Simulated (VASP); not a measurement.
# CaMg (Pmma) in VASP: single point with r2SCAN

Aim: the single point of CaMg with r2SCAN.

All numbers are computed with VASP 6.6.1; they aren't measurements. Logs are shortened: lines on timing, memory, paths and dates and some standing lists are left out, and cuts for length are marked.

## (1) The cell of the first run

Symmetry: Pmma, No. 51, orthorhombic system. Conventional cell: a = 5.516 Å, b = 3.871 Å, c = 5.515 Å, α = 90.00°, β = 90.00°, γ = 90.00°. Within 4.4 Å of Ca (site symmetry mm2) lie 8 Mg at 3.37 Å and 6 Ca at 3.87 to 3.90 Å. Within 4.4 Å of Mg (site symmetry mm2) lie 8 Ca at 3.37 Å and 6 Mg at 3.87 to 3.91 Å.

## (2) Single point, r2SCAN (29.44 Å³/atom)

File POSCAR:

```
CaMg
1.0
    5.5160065213      0.0000000000      0.0000000000
    0.0000000000      3.8706498169      0.0000000000
    0.0000000000      0.0000000000      5.5153703382
Ca Mg
2 2
Direct
    0.7500000000      0.5000000000      0.7495582152
    0.2500000000      0.5000000000      0.2504417848
    0.7500000000      0.0000000000      0.2493212251
    0.2500000000      0.0000000000      0.7506787749
```

File INCAR.step1:

```
PREC     = Accurate       # precision mode
ENCUT    = 520            # plane-wave cutoff, eV
ISMEAR   = 0              # smearing method
SIGMA    = 0.1            # smearing width, eV
LREAL    = F              # projectors in reciprocal space
LASPH    = T              # aspherical terms in the spheres
NELM     = 80             # most SCF steps
NBANDS   = 20             # bands
GGA      = PE             # functional
ALGO     = Normal         # electronic algorithm
EDIFF    = 1E-4           # SCF threshold, eV
LWAVE    = T              # write WAVECAR
LCHARG   = F              # write CHGCAR
```

File INCAR.step2:

```
PREC     = Accurate       # precision mode
ENCUT    = 520            # plane-wave cutoff, eV
EDIFF    = 1E-6           # SCF threshold, eV
ISMEAR   = 0              # smearing method
SIGMA    = 0.1            # smearing width, eV
LREAL    = F              # projectors in reciprocal space
LASPH    = T              # aspherical terms in the spheres
NELM     = 80             # most SCF steps
ALGO     = Normal         # electronic algorithm
ISIF     = 2              # what is computed and relaxed
LWAVE    = F              # write WAVECAR
LCHARG   = T              # write CHGCAR
METAGGA  = R2SCAN         # meta-GGA
LMIXTAU  = T            
LELF     = T              # ELF
LVHAR    = T            
NBANDS   = 20             # bands
ISTART   = 1
```

File KPOINTS:

```
regular mesh
0
Gamma
  8 12 8
```

Potentials or basis: VASP PAW PBE potentials, release 64 (Ca_sv, Mg).

The run is started by

```console
cat potpaw_PBE.64/Ca_sv/POTCAR potpaw_PBE.64/Mg/POTCAR > POTCAR
cp INCAR.step1 INCAR
mpirun -np 1 vasp_std > vasp.out
cp INCAR.step2 INCAR
mpirun -np 1 vasp_std > vasp.out
```

OUTCAR:

```text
PREC = Accurate
   ENCUT = 520
   EDIFF = 1E-6
   ISMEAR = 0
   LREAL = F
   LASPH = T
   NELM = 80
   ISIF = 2
   METAGGA = R2SCAN
   ISTART = 1

 ion  position               nearest neighbor table
   1  0.750  0.500  0.750-   3 3.37   3 3.37   4 3.37   4 3.37   4 3.37   4 3.37   3 3.37   3 3.37

   2  0.250  0.500  0.250-   4 3.37   4 3.37   3 3.37   3 3.37   3 3.37   3 3.37   4 3.37   4 3.37

   3  0.750  0.000  0.249-   1 3.37   1 3.37   2 3.37   2 3.37   2 3.37   2 3.37   1 3.37   1 3.37

   4  0.250  0.000  0.751-   2 3.37   2 3.37   1 3.37   1 3.37   1 3.37   1 3.37   2 3.37   2 3.37

  LATTYP: Found a simple orthorhombic cell.
 ALAT       =     3.8706498169
 B/A-ratio  =     1.4249210337
 C/A-ratio  =     1.4250853945

  Lattice vectors:

 A1 = (   0.0000000000,   3.8706498169,   0.0000000000)
 A2 = (   0.0000000000,   0.0000000000,   5.5153703382)
 A3 = (   5.5160065213,   0.0000000000,   0.0000000000)

Analysis of symmetry for initial positions (statically):
=====================================================================
 Subroutine PRICEL returns:
 Original cell was already a primitive cell.

 Routine SETGRP: Setting up the symmetry group for a
 simple orthorhombic supercell.

 Subroutine GETGRP returns: Found  8 space group operations
 (whereof  4 operations were pure point group operations)
 out of a pool of  8 trial point group operations.

The static configuration has the point symmetry C_2h.
 The point group associated with its full space group is D_2h.

Analysis of symmetry for dynamics (positions and initial velocities):
=====================================================================
 Subroutine PRICEL returns:
 Original cell was already a primitive cell.

 Routine SETGRP: Setting up the symmetry group for a
 simple orthorhombic supercell.

 Subroutine GETGRP returns: Found  8 space group operations
 (whereof  4 operations were pure point group operations)
 out of a pool of  8 trial point group operations.

The dynamic configuration has the point symmetry C_2h.
 The point group associated with its full space group is D_2h.

 Subroutine INISYM returns: Found  8 space group operations
 (whereof  4 operations are pure point group operations),
 and found     1 'primitive' translations

[... 90 lines left out ...]
   ISTART =      1    job   : 0-new  1-cont  2-samecut
   ICHARG =      0    charge: 1-file 2-atom 10-const
   ISPIN  =      1    spin polarized calculation?
   LNONCOLLINEAR =      F non collinear calculations
   LSORBIT =      F    spin-orbit coupling
   LASPH  =      T    aspherical Exc in radial PAW
   ENCUT  =  520.0 eV  38.22 Ry    6.18 a.u.  10.26  7.20 10.25*2*pi/ulx,y,z
   NELM   =     80;   NELMIN=  2; NELMDL=  0     # of ELM steps
   EDIFF  = 0.1E-05   stopping-criterion for ELM
   LREAL  =      F    real-space projection
   EDIFFG = 0.1E-04   stopping-criterion for IOM
   NSW    =      0    number of steps for IOM
   IBRION =     -1    ionic relax: 0-MD 1-quasi-New 2-CG
   NFREE  =      0    steps in history (QN), initial steepest desc. (CG)
   ISIF   =      2    stress and relaxation
   ISYM   =      2    0-nonsym 1-usesym 2-fastsym
   POTIM  = 0.5000    time-step for ionic-motion
   TEBEG  =    0.0;   TEEND  =   0.0 temperature during run
   PSTRESS=    0.0 pullay stress
   NELECT =      24.0000    total number of electrons
   NUPDOWN=      -1.0000    fix difference up-down
   EMIN   =  10.00;   EMAX   =-10.00  energy-range for DOS
   EFERMI =   0.00;   METHOD = LEGACY
   ISMEAR =     0;   SIGMA  =   0.10  broadening in eV -4-tet -1-fermi 0-gaus
   EFERMI_NEDOS =   21; number of points for ismear=-14 and -15
   IALGO  =     38    algorithm
   IMIX   =      4    mixing-type and parameters
     AMIX     =   0.40;   BMIX     =  1.00
     AMIX_MAG =   1.60;   BMIX_MAG =  1.00
  volume/ion in A,a.u.               =      29.44       198.66
  Fermi-wavevector in a.u.,A,eV,Ry     =   0.963424  1.820607 12.628735  0.928186
  Thomas-Fermi vector in A             =   2.092968
   LORBIT       =      0    0 simple, 1 ext, 2 COOP (PROOUT), +10 PAW based schemes
   METAGGA = R2SCAN    functional components
   LHFCALC =     F    Hartree Fock is set to
   AEXX    =    0.0000 exact exchange contribution
   IVDW    =     0    specifies the selected vdW correction
   LEPSILON=     F    determine dielectric tensor
   LRPA    =     F    only Hartree local field effects (RPA)
 non-spin polarized calculation
 Gauss-broadening in eV      SIGMA  =   0.10
  energy-cutoff  :      520.00
  volume of cell :      117.76
 maximum number of plane-waves:      3202
 NGX is ok and might be reduce to    42
   NGX = 21   NGY = 15   NGZ = 21

 number of electron      24.0000003 magnetization

 Free energy of the ion-electron system (eV)
  ---------------------------------------------------
  ext. energy  EPLUGINS =         0.00000000
  ---------------------------------------------------
  free energy    TOTEN  =       -22.63319605 eV

  energy without entropy =      -22.61791026  energy(sigma->0) =      -22.62555316

 E-fermi :   2.4214     XC(G=0):  -8.8661

 val. band max:        2.4196281598   @ k =   0.0000   0.3333   0.2500
 cond. band min:       2.4244727599   @ k =   0.1250   0.4167   0.3750
 fundamental gap:      0.0048446000
 Fermi energy:         2.4213847351

 k-point     1 :       0.0000    0.0000    0.0000
  band No.  band energies     occupation
      1     -40.6620      2.00000
      2     -40.6515      2.00000
      3     -20.8385      2.00000
      4     -20.8385      2.00000
      5     -20.7614      2.00000
      6     -20.7614      2.00000
[... 541 lines left out ...]
     19       5.2563      0.00000
     20       5.8109      0.00000

 [... further k-points ...]
[... 5 lines left out ...]
  --------------------------------------------------------------------------------------
  -------------------------------------------------------------------------------------
  Total        1.3638052      1.3742738      1.3696416      0.0000000      0.0000000      0.0000000
  in kB       18.5557968     18.6982311     18.6352056      0.0000000      0.0000000      0.0000000
  external PRESSURE =      18.6297445 kB  Pullay stress =       0.0000000 kB

 VOLUME and BASIS-vectors are now :
 -----------------------------------------------------------------------------
  energy-cutoff  :      520.00
  volume of cell :      117.76
      direct lattice vectors                 reciprocal lattice vectors
     5.516006521  0.000000000  0.000000000     0.181290576  0.000000000  0.000000000
     0.000000000  3.870649817  0.000000000     0.000000000  0.258354552  0.000000000
     0.000000000  0.000000000  5.515370338     0.000000000  0.000000000  0.181311487

 POSITION                                       TOTAL-FORCE (eV/Angst)
 -----------------------------------------------------------------------------------
      4.13700      1.93532      4.13409         0.000000      0.000000      0.000698
      1.37900      1.93532      1.38128        -0.000000      0.000000     -0.000698
      4.13700      0.00000      1.37510         0.000000      0.000000      0.001275
      1.37900      0.00000      4.14027         0.000000      0.000000     -0.001275
 -----------------------------------------------------------------------------------
    total drift:                                0.000000      0.000000     -0.000000

  FREE ENERGIE OF THE ION-ELECTRON SYSTEM (eV)
  ---------------------------------------------------
  free  energy   TOTEN  =       -22.6331960471 eV

  energy  without entropy=      -22.6179102637  energy(sigma->0) =      -22.62555316
```

Wall time 27 min (1 thread of Intel Xeon 8259CL, shared host); peak memory 0.53 GiB.

What came out:

```
Free energy            : -22.6332 eV
Pressure               : 1.9 GPa
Band gap on the k mesh : zero (bands 12 and 13 overlap by 0.83 eV)
```

Caveat: the cell differs from its parent crystal (volume scaled by 0.94, then relaxed in part); the PAW data sets were made with another functional, which shifts forces and pressure a little.
